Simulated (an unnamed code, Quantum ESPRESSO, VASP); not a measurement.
# Lead selenide, PbSe: vibrational corrections to the static energy of formation near room temperature

## Problem

Lead selenide in the rock-salt structure is used in infrared detectors and thermoelectric elements. Its free energy of formation enters any estimate of the selenium pressure over a crystal during growth or annealing. A density-functional calculation gives first the energy of atoms at rest, whereas a calorimeter measures an enthalpy of vibrating solids. Phonon calculations cost far more than total energies, so it is useful to know what they contribute for

$$\mathrm{Pb(s)}+\mathrm{Se(s)}\rightarrow\mathrm{PbSe(s)}.$$

The total energies below come from one program, functional and set of potentials, so the arbitrary energy zero of each element cancels. The plane-wave cutoff was lower for PbSe than for the two elements, however, so the errors of the finite basis cancel less completely. Starting structures of one or more of the runs came from the Crystallography Open Database. The vibrational free energies $F_v$ include the zero-point energy $Z$. Vibrational values are given per atom or per mole of atoms, including those of the compound.

| quantity | symbol | value | unit | origin |
| --- | --- | --- | --- | --- |
| total energy of Pb (Fm-3m), an atom | $E(\mathrm{Pb})$ | −56.2811 | eV | computed [1] |
| total energy of trigonal selenium, an atom | $E(\mathrm{Se})$ | −14.3094 | eV | computed [1] |
| total energy of PbSe (Fm-3m), a formula unit | $E(\mathrm{PbSe})$ | −71.9409 | eV | computed [1] |
| temperature | $T$ | 300 | K | nearest row of the tables to the standard 298.15 K |
| zero-point energy of Pb, an atom | $Z(\mathrm{Pb})$ | 8.760 | meV | computed [2] |
| vibrational free energy of Pb at T, an atom | $F_v(\mathrm{Pb})$ | −118.5 | meV | computed [2] |
| vibrational entropy of Pb at T, a mole of atoms | $S_v(\mathrm{Pb})$ | 63.16 | J/(mol K) | computed [2] |
| zero-point energy of Se, an atom | $Z(\mathrm{Se})$ | 24.15 | meV | computed [3] |
| vibrational free energy of Se at T, an atom | $F_v(\mathrm{Se})$ | −43.41 | meV | computed [3] |
| vibrational entropy of Se at T, a mole of atoms | $S_v(\mathrm{Se})$ | 39.84 | J/(mol K) | computed [3] |
| zero-point energy of PbSe, an atom | $Z(\mathrm{PbSe})$ | 15.18 | meV | computed [3] |
| vibrational free energy of PbSe at T, an atom | $F_v(\mathrm{PbSe})$ | −77.49 | meV | computed [3] |
| vibrational entropy of PbSe at T, a mole of atoms | $S_v(\mathrm{PbSe})$ | 50.22 | J/(mol K) | computed [3] |

[1] Computed: VASP 6.6.1, plane waves and PAW, Kohn-Sham DFT, r2SCAN.

[2] Computed: Quantum ESPRESSO 7.5, DFT PBEsol, scalar-relativistic, plane waves, PseudoDojo norm-conserving pseudopotentials.

[3] Computed: Quantum ESPRESSO 7.5, DFT LDA, scalar-relativistic, plane waves, GBRV ultrasoft pseudopotentials.

Constants: $eN_A$ = 96.4853 kJ/mol per eV.

1. Find the static reaction energy per mole.
2. Derive the vibrational correction to the enthalpy, and explain what becomes of it when the temperature is high compared with the phonon energies.
3. Evaluate the zero-point part, the whole correction and the enthalpy of formation.
4. Find the free energy of formation.
5. Decide whether the vibrations bring the calculation closer to calorimetry.

## Atoms at rest

The static reaction energy is product less reactants:

$$\Delta E=E(\mathrm{PbSe})-E(\mathrm{Pb})-E(\mathrm{Se})$$

$$\Delta E=-71.9409+56.2811+14.3094=-1.350\ \mathrm{eV}.$$

With $eN_A=96.4853$ kJ/mol per eV,

$$\Delta E_m=-1.350\times 96.4853=-130.3\ \mathrm{kJ/mol}.$$

## What vibration adds to the enthalpy

For each solid,

$$H(T)=E_{\text{static}}+U_v(T)+pV,\qquad U_v=F_v+TS_v .$$

At one bar, $pV$ is only a few joules per mole and is dropped. The vibrations are taken as harmonic at a fixed volume, and electronic excitations are neglected. The volumes are not those of the total energies: the LDA and PBEsol cells used for the phonons are smaller than the r2SCAN cells, slightly for lead, more for PbSe and by far the most for selenium. The formula for $H(T)$ thus joins a static energy at one volume to vibrations at another. A harmonic mode of angular frequency $\omega$ has the energy

$$u=\frac{\hbar\omega}{2}\coth\frac{\hbar\omega}{2k_BT}
= k_BT+\frac{(\hbar\omega)^2}{12\,k_BT}-\dots$$

The leading term does not depend on the frequency. One formula unit of PbSe has six modes, as many as one atom of Pb and one of Se together, so this term cancels in the reaction. There is no separate zero-point term in the expansion: at high temperature, a stiffer mode has more zero-point energy but takes up correspondingly less heat. Only the small term in $\omega^2$ survives.

## Zero-point energy and heat content

The zero-point part alone is

$$\Delta Z=(2\times15.18-8.760-24.15)\times\frac{96.4853}{1000}=-0.246\ \mathrm{kJ/mol}.$$

For the full vibrational energies, a value in meV times 96.4853 is in J/mol:

$$U_v(\mathrm{Pb})=\frac{-118.5\times96.4853+300\times63.16}{1000}=7.514\ \mathrm{kJ/mol}$$

$$U_v(\mathrm{Se})=\frac{-43.41\times96.4853+300\times39.84}{1000}=7.764\ \mathrm{kJ/mol}$$

$$U_v(\mathrm{PbSe})=\frac{2\,(-77.49\times96.4853+300\times50.22)}{1000}=15.18\ \mathrm{kJ/mol}$$

The classical value $3RT$ is about 7.5 kJ per mole of atoms, so all three solids are close to the limit derived above. The whole correction is

$$\Delta U=15.18-7.514-7.764=-0.0980\ \mathrm{kJ/mol}.$$

The heat content therefore contributes $-0.0980+0.246=+0.148$ kJ/mol and offsets more than half of the zero-point part. The enthalpy of formation becomes

$$\Delta_fH=-130.3-0.0980=-130.4\ \mathrm{kJ/mol}.$$

The sign of $\Delta U$ is not secure. Thermal expansion and electronic heat content, both left out, may reach tenths of a kJ/mol. The phonons also come from two functionals and from cells that do not match the static ones, and because $\Delta U$ is a small remainder, the resulting frequency errors may be enough to reverse it. That it is small beside the reaction enthalpy is secure, because $k_BT$ cancels whatever the frequencies are. Even for selenium, whose cell is the most compressed, the vibrational energy lies only a few tenths of a kJ/mol above the classical value.

## Entropy and free energy

$$\Delta S_{solids}=2\times50.22-63.16-39.84=-2.56\ \mathrm{J/(mol\,K)}$$

$$\Delta_fG=-130.4-\frac{300\times(-2.56)}{1000}=-129.6\ \mathrm{kJ/mol}$$

The free energy thus lies 0.7 kJ/mol above the static energy.

Entropy is more sensitive to the phonons than $U_v$ is. In the classical limit a mode has $S=k_B[1+\ln(k_BT/\hbar\omega)]$, so raising all frequencies of one element by 10 % lowers its entropy by about 2.4 J/(mol K), nearly as much as the whole reaction entropy. PbSe also has a soft, strongly anharmonic transverse optical mode, which a harmonic calculation treats poorly. Its phonons are moreover interpolated from a coarse mesh of wave vectors. In selenium the motions of the chains against each other depend strongly on the chain spacing, which is too small in the phonon cell compared with the r2SCAN one.

An entropy error of 2.4 J/(mol K) shifts $\Delta_fG$ by less than 1 kJ/mol. The error caused by the cells may be larger than that, and phonons at the r2SCAN volumes, which would show its size, are not part of this estimate. Neither the sign of $\Delta S_{solids}$ nor the 0.7 kJ/mol between free energy and static energy is therefore secure.

## Against calorimetry

| quantity | this estimate | held against | unit | estimate less reference |
| --- | --- | --- | --- | --- |
| enthalpy of formation, static | −130.3 | −102.9 (a) | kJ/mol | −27.4 (−27 %) |
| enthalpy of formation, corrected | −130.4 | −102.9 (a) | kJ/mol | −27.5 (−27 %) |

(a) Measured: a printed reference work on standard thermochemical data of inorganic compounds; standard, from elements.

As computed, the vibrations do not bring the result closer to the measured enthalpy: they move it by 0.1 kJ/mol in the wrong direction. The direction is not secure, but a shift of some tenths of a kJ/mol either way would leave the gap essentially as it is. The calculation makes PbSe too strongly bound by 27.4 kJ/mol before the correction and 27.5 kJ/mol after it. Calorimetric values for such compounds may scatter by several kJ/mol, which is too little to account for the gap. The main error must lie in the static energy. The lower cutoff of PbSe is an unlikely cause: a larger basis normally lowers a total energy, which here would make the reaction still more exothermic.

The strongest candidate is spin–orbit coupling, which the scalar-relativistic runs omit. In metallic lead the 6p band is partly filled, and the electrons can occupy the states that the coupling lowers. In PbSe the states of mainly lead 6p character form the empty conduction band, so the gain is smaller. Including the coupling would stabilise the element more than the compound and make the reaction less exothermic, which is the required direction.

The size can only be argued roughly. A coupling of about 1 eV acting in a band several eV wide gives a few tenths of an eV per lead atom, part of which cancels against the compound. That could be a large share of the miss, but this remains a conjecture until the total energies are repeated with the coupling included.

The r2SCAN functional adds its own error, commonly several hundredths of an eV per atom for formation energies. Its incomplete description of the weak attraction between selenium chains would by itself make the reaction too exothermic, but dispersion missing in PbSe acts the other way, so the net sign is open.

## The limiting input

The accuracy is limited by the static energy difference, in which the energy of lead relative to that of PbSe is the part most under suspicion. The enthalpy follows this difference one for one: lowering $E(\mathrm{Pb})$ by 0.1 eV with the other energies fixed makes $\Delta_fH$ less negative by about 10 kJ/mol. Closing the gap to calorimetry needs a relative shift of roughly 0.3 eV per formula unit, far beyond anything better phonons could supply.

Measured cost of this study's runs, whether or not they are used above, on shared hosts:

| program | run | level | formula | atoms | k-mesh | cutoff | q-mesh | supercell | hardware | runs | wall time |
| --- | --- | --- | --- | --- | --- | --- | --- | --- | --- | --- | --- |
| unnamed code | DFPT phonons | LDA | Se | 3 | 6×6×6 | 420 eV to 1170.1 eV | 3×3×2 | – | 4 threads of Arm Neoverse V2 | 2 | 4.7 to 15 min each |

Each time is that of one step. Some steps read the files of earlier runs, which need not all be listed here.
